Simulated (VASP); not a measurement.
# TaW (Cmmm) in VASP: electric field gradients with PBEsol

Aim: the electric field gradients of TaW with PBEsol.

Program: VASP 6.6.1. These are calculated values, not measurements. Logs are shortened: lines on timing, memory, paths and dates and some standing lists are left out, and cuts for length are marked.

### 1 The undisturbed crystal

The structure is orthorhombic, space group Cmmm (No. 65). Conventional cell: a = 3.228 Å, b = 4.614 Å, c = 4.521 Å, α = 90.00°, β = 90.00°, γ = 90.00°. Around Ta (site symmetry mmm) lie 4 W at 2.78 Å and 4 Ta at 2.82 Å. W (site symmetry mmm) has 4 Ta at 2.78 Å and 4 W at 2.82 Å as nearest neighbours.

The cell comes from a database or a generator and needn't be the stable form of this composition.

### 2 Electric field gradients, PBEsol (shortest bond scaled by 1, crystal datasets)

The input, INCAR:

```
ALGO     = Normal         # electronic algorithm
EDIFF    = 1E-8           # SCF threshold, eV
ENCUT    = 520            # plane-wave cutoff, eV
GGA      = PS             # functional
ISIF     = 2              # what is computed and relaxed
ISMEAR   = -1             # smearing method
LASPH    = True           # aspherical terms in the spheres
LCHARG   = False          # write CHGCAR
LEFG     = True         
LREAL    = False          # projectors in reciprocal space
LWAVE    = False          # write WAVECAR
NBANDS   = 20             # bands
NELM     = 80             # most SCF steps
PREC     = Accurate       # precision mode
SIGMA    = 0.05           # smearing width, eV
```

The input, KPOINTS:

```
k-points
0
Gamma
  11 11 7
```

The input, POSCAR:

```
TaW
1.0
    1.6141287900     -2.3070255000      0.0000000000
    1.6141287900      2.3070255000      0.0000000000
    0.0000000000      0.0000000000      4.5213984100
Ta W
1 1
Direct
    0.0000000000      0.0000000000      0.0000000000
    0.5000000000      0.5000000000      0.5000000000
```

Potentials or basis: VASP PAW PBE potentials, release 64 (Ta_pv, W_sv).

Launch:

```sh
$ cat potpaw_PBE.64/Ta_pv/POTCAR potpaw_PBE.64/W_sv/POTCAR > POTCAR
$ mpirun -np 1 vasp_std > vasp.out
```

OUTCAR:

```text
EDIFF = 1E-8
   ENCUT = 520
   GGA = PS
   ISIF = 2
   ISMEAR = -1
   LASPH = True
   LREAL = False
   NELM = 80
   PREC = Accurate

 ion  position               nearest neighbor table
   1  0.000  0.000  0.000-   2 2.78   2 2.78   2 2.78   2 2.78   2 3.23   2 3.23   2 3.23   2 3.23

   2  0.500  0.500  0.500-   1 2.78   1 2.78   1 2.78   1 2.78   1 3.23   1 3.23   1 3.23   1 3.23

  LATTYP: Found a base centered orthorhombic cell.
 ALAT       =     3.2282575800
 B/A-ratio  =     1.4292697796
 C/A-ratio  =     1.4005692848

  Lattice vectors:

 A1 = (   1.6141287900,  -2.3070255000,   0.0000000000)
 A2 = (   1.6141287900,   2.3070255000,   0.0000000000)
 A3 = (   0.0000000000,   0.0000000000,   4.5213984100)

Analysis of symmetry for initial positions (statically):
=====================================================================
 Subroutine PRICEL returns:
 Original cell was already a primitive cell.

 Routine SETGRP: Setting up the symmetry group for a
 base centered orthorhombic supercell.

 Subroutine GETGRP returns: Found  8 space group operations
 (whereof  8 operations were pure point group operations)
 out of a pool of  8 trial point group operations.

The static configuration has the point symmetry D_2h.

Analysis of symmetry for dynamics (positions and initial velocities):
=====================================================================
 Subroutine PRICEL returns:
 Original cell was already a primitive cell.

 Routine SETGRP: Setting up the symmetry group for a
 base centered orthorhombic supercell.

 Subroutine GETGRP returns: Found  8 space group operations
 (whereof  8 operations were pure point group operations)
 out of a pool of  8 trial point group operations.

The dynamic configuration has the point symmetry D_2h.

 Subroutine INISYM returns: Found  8 space group operations
 (whereof  8 operations are pure point group operations),
 and found     1 'primitive' translations

----------------------------------------------------------------------------------------

                                     Primitive cell

  volume of cell :      33.6739

  direct lattice vectors                    reciprocal lattice vectors
     1.614128790 -2.307025500  0.000000000     0.309764625 -0.216729291  0.000000000
     1.614128790  2.307025500  0.000000000     0.309764625  0.216729291  0.000000000
[... 117 lines left out ...]
  energy-cutoff  :      520.00
  volume of cell :       33.67
 maximum number of plane-waves:       922
 NGX is ok and might be reduce to    24
   NGX = 11   NGY = 11   NGZ = 17

 number of electron      24.9999999 magnetization

 Free energy of the ion-electron system (eV)
  ---------------------------------------------------
  ext. energy  EPLUGINS =         0.00000000
  ---------------------------------------------------
  free energy    TOTEN  =       -26.49100677 eV

  energy without entropy =      -26.47810843  energy(sigma->0) =      -26.48455760

 E-fermi :   7.8279     XC(G=0): -13.2461

 val. band max:        7.8248384420   @ k =   0.0909   0.0909   0.1429
 cond. band min:       7.8435022935   @ k =   0.0909   0.0000   0.0000
 fundamental gap:      0.0186638516
 Fermi energy:         7.8279251772

 k-point     1 :       0.0000    0.0000    0.0000
  band No.  band energies     occupation
      1     -65.5344      2.00000
      2     -29.8596      2.00000
      3     -29.4579      2.00000
      4     -29.2933      2.00000
      5     -25.6348      2.00000
      6     -25.2614      2.00000
[... 541 lines left out ...]
     19      15.1544      0.00000
     20      19.3981      0.00000

 [... further k-points ...]
[... 5 lines left out ...]
  --------------------------------------------------------------------------------------
  -------------------------------------------------------------------------------------
  Total       -1.0232102     -1.0918421     -0.9360364      0.0000000      0.0000000      0.0000000
  in kB      -48.6835343    -51.9489855    -44.5358747      0.0000000      0.0000000      0.0000000
  external PRESSURE =     -48.3894648 kB  Pullay stress =       0.0000000 kB

 VOLUME and BASIS-vectors are now :
 -----------------------------------------------------------------------------
  energy-cutoff  :      520.00
  volume of cell :       33.67
      direct lattice vectors                 reciprocal lattice vectors
     1.614128790 -2.307025500  0.000000000     0.309764625 -0.216729291  0.000000000
     1.614128790  2.307025500  0.000000000     0.309764625  0.216729291  0.000000000
     0.000000000  0.000000000  4.521398410     0.000000000  0.000000000  0.221170512

 POSITION                                       TOTAL-FORCE (eV/Angst)
 -----------------------------------------------------------------------------------
      0.00000      0.00000      0.00000         0.000000      0.000000      0.000000
      1.61413      0.00000      2.26070         0.000000      0.000000      0.000000
 -----------------------------------------------------------------------------------
    total drift:                                0.000000      0.000000     -0.000000

  FREE ENERGIE OF THE ION-ELECTRON SYSTEM (eV)
  ---------------------------------------------------
  free  energy   TOTEN  =       -26.4910067704 eV

  energy  without entropy=      -26.4781084350  energy(sigma->0) =      -26.48455760

 Electric field gradients (V/A^2)
---------------------------------------------------------------------
 ion       V_xx      V_yy      V_zz      V_xy      V_xz      V_yz
---------------------------------------------------------------------
   1     -26.301    69.362   -43.062     0.000    -0.000    -0.000
   2      16.890   -70.061    53.172     0.000    -0.000     0.000
---------------------------------------------------------------------

 Electric field gradients after diagonalization (V/A^2)
 (convention: |V_zz| > |V_xx| > |V_yy|)
----------------------------------------------------------------------
 ion       V_xx      V_yy      V_zz     asymmetry (V_yy - V_xx)/ V_zz
----------------------------------------------------------------------
   1     -43.062   -26.301    69.362       0.242
   2      53.172    16.890   -70.061       0.518
----------------------------------------------------------------------

           NMR quadrupolar parameters

 Cq : quadrupolar parameter    Cq=e*Q*V_zz/h
 eta: asymmetry parameters     (V_yy - V_xx)/ V_zz
 Q  : nuclear electric quadrupole moment in mb (millibarn)
----------------------------------------------------------------------
 ion       Cq(MHz)       eta       Q (mb)
----------------------------------------------------------------------
   1       0.168       0.242       1.000
   2      -0.169       0.518       1.000
----------------------------------------------------------------------
```

stdout:

```text
POSCAR found type information on POSCAR TaW
 POSCAR found :  2 types and       2 ions
 scaLAPACK will be used
 -----------------------------------------------------------------------------
|                                                                             |
|                                                                             |
|     You enforced a specific xc type in the INCAR file but a different       |
|     I HOPE YOU KNOW WHAT YOU ARE DOING!                                     |
|                                                                             |
 -----------------------------------------------------------------------------

 LDA part: xc-table for (Slater+PW92), standard interpolation
 POSCAR, INCAR and KPOINTS ok, starting setup
 FFT: planning ... GRIDC
 FFT: planning ... GRID_SOFT
 FFT: planning ... GRID
 WAVECAR not read
 entering main loop
ion   1

ion   2
```

Run time: 64 s. Hardware: 1 thread of Intel Xeon Platinum 8259CL at 2.50GHz (Skylake/Cascade Lake), shared host; peak memory 0.22 GiB.

What came out:

```yaml
Free_energy: -26.4910 eV
Pressure: -4.8 GPa
Band_gap_on_the_k_mesh: none (metal or under the smearing width)
```

Stress tensor (GPa, compression positive):
```
-4.87  0.00  0.00
 0.00 -5.19  0.00
 0.00  0.00 -4.45
```

Levels at points of the mesh, in eV from the Fermi level:
```
           k point  band 11  band 12  band 13  band 14  band 15  band 16
(0.00, 0.00, 0.00)    -0.11     0.06     0.38     1.71     2.79     3.01
```

Electric field gradients, principal values (V/Å²):
```
atom      Vxx      Vyy      Vzz
1 Ta  -26.301  -43.062   69.362
 2 W   16.890   53.172  -70.061
```

Caveat: the PAW data sets were made with another functional, which shifts forces and pressure a little. Spin-orbit coupling is left out, which matters for the levels of Ta, W.
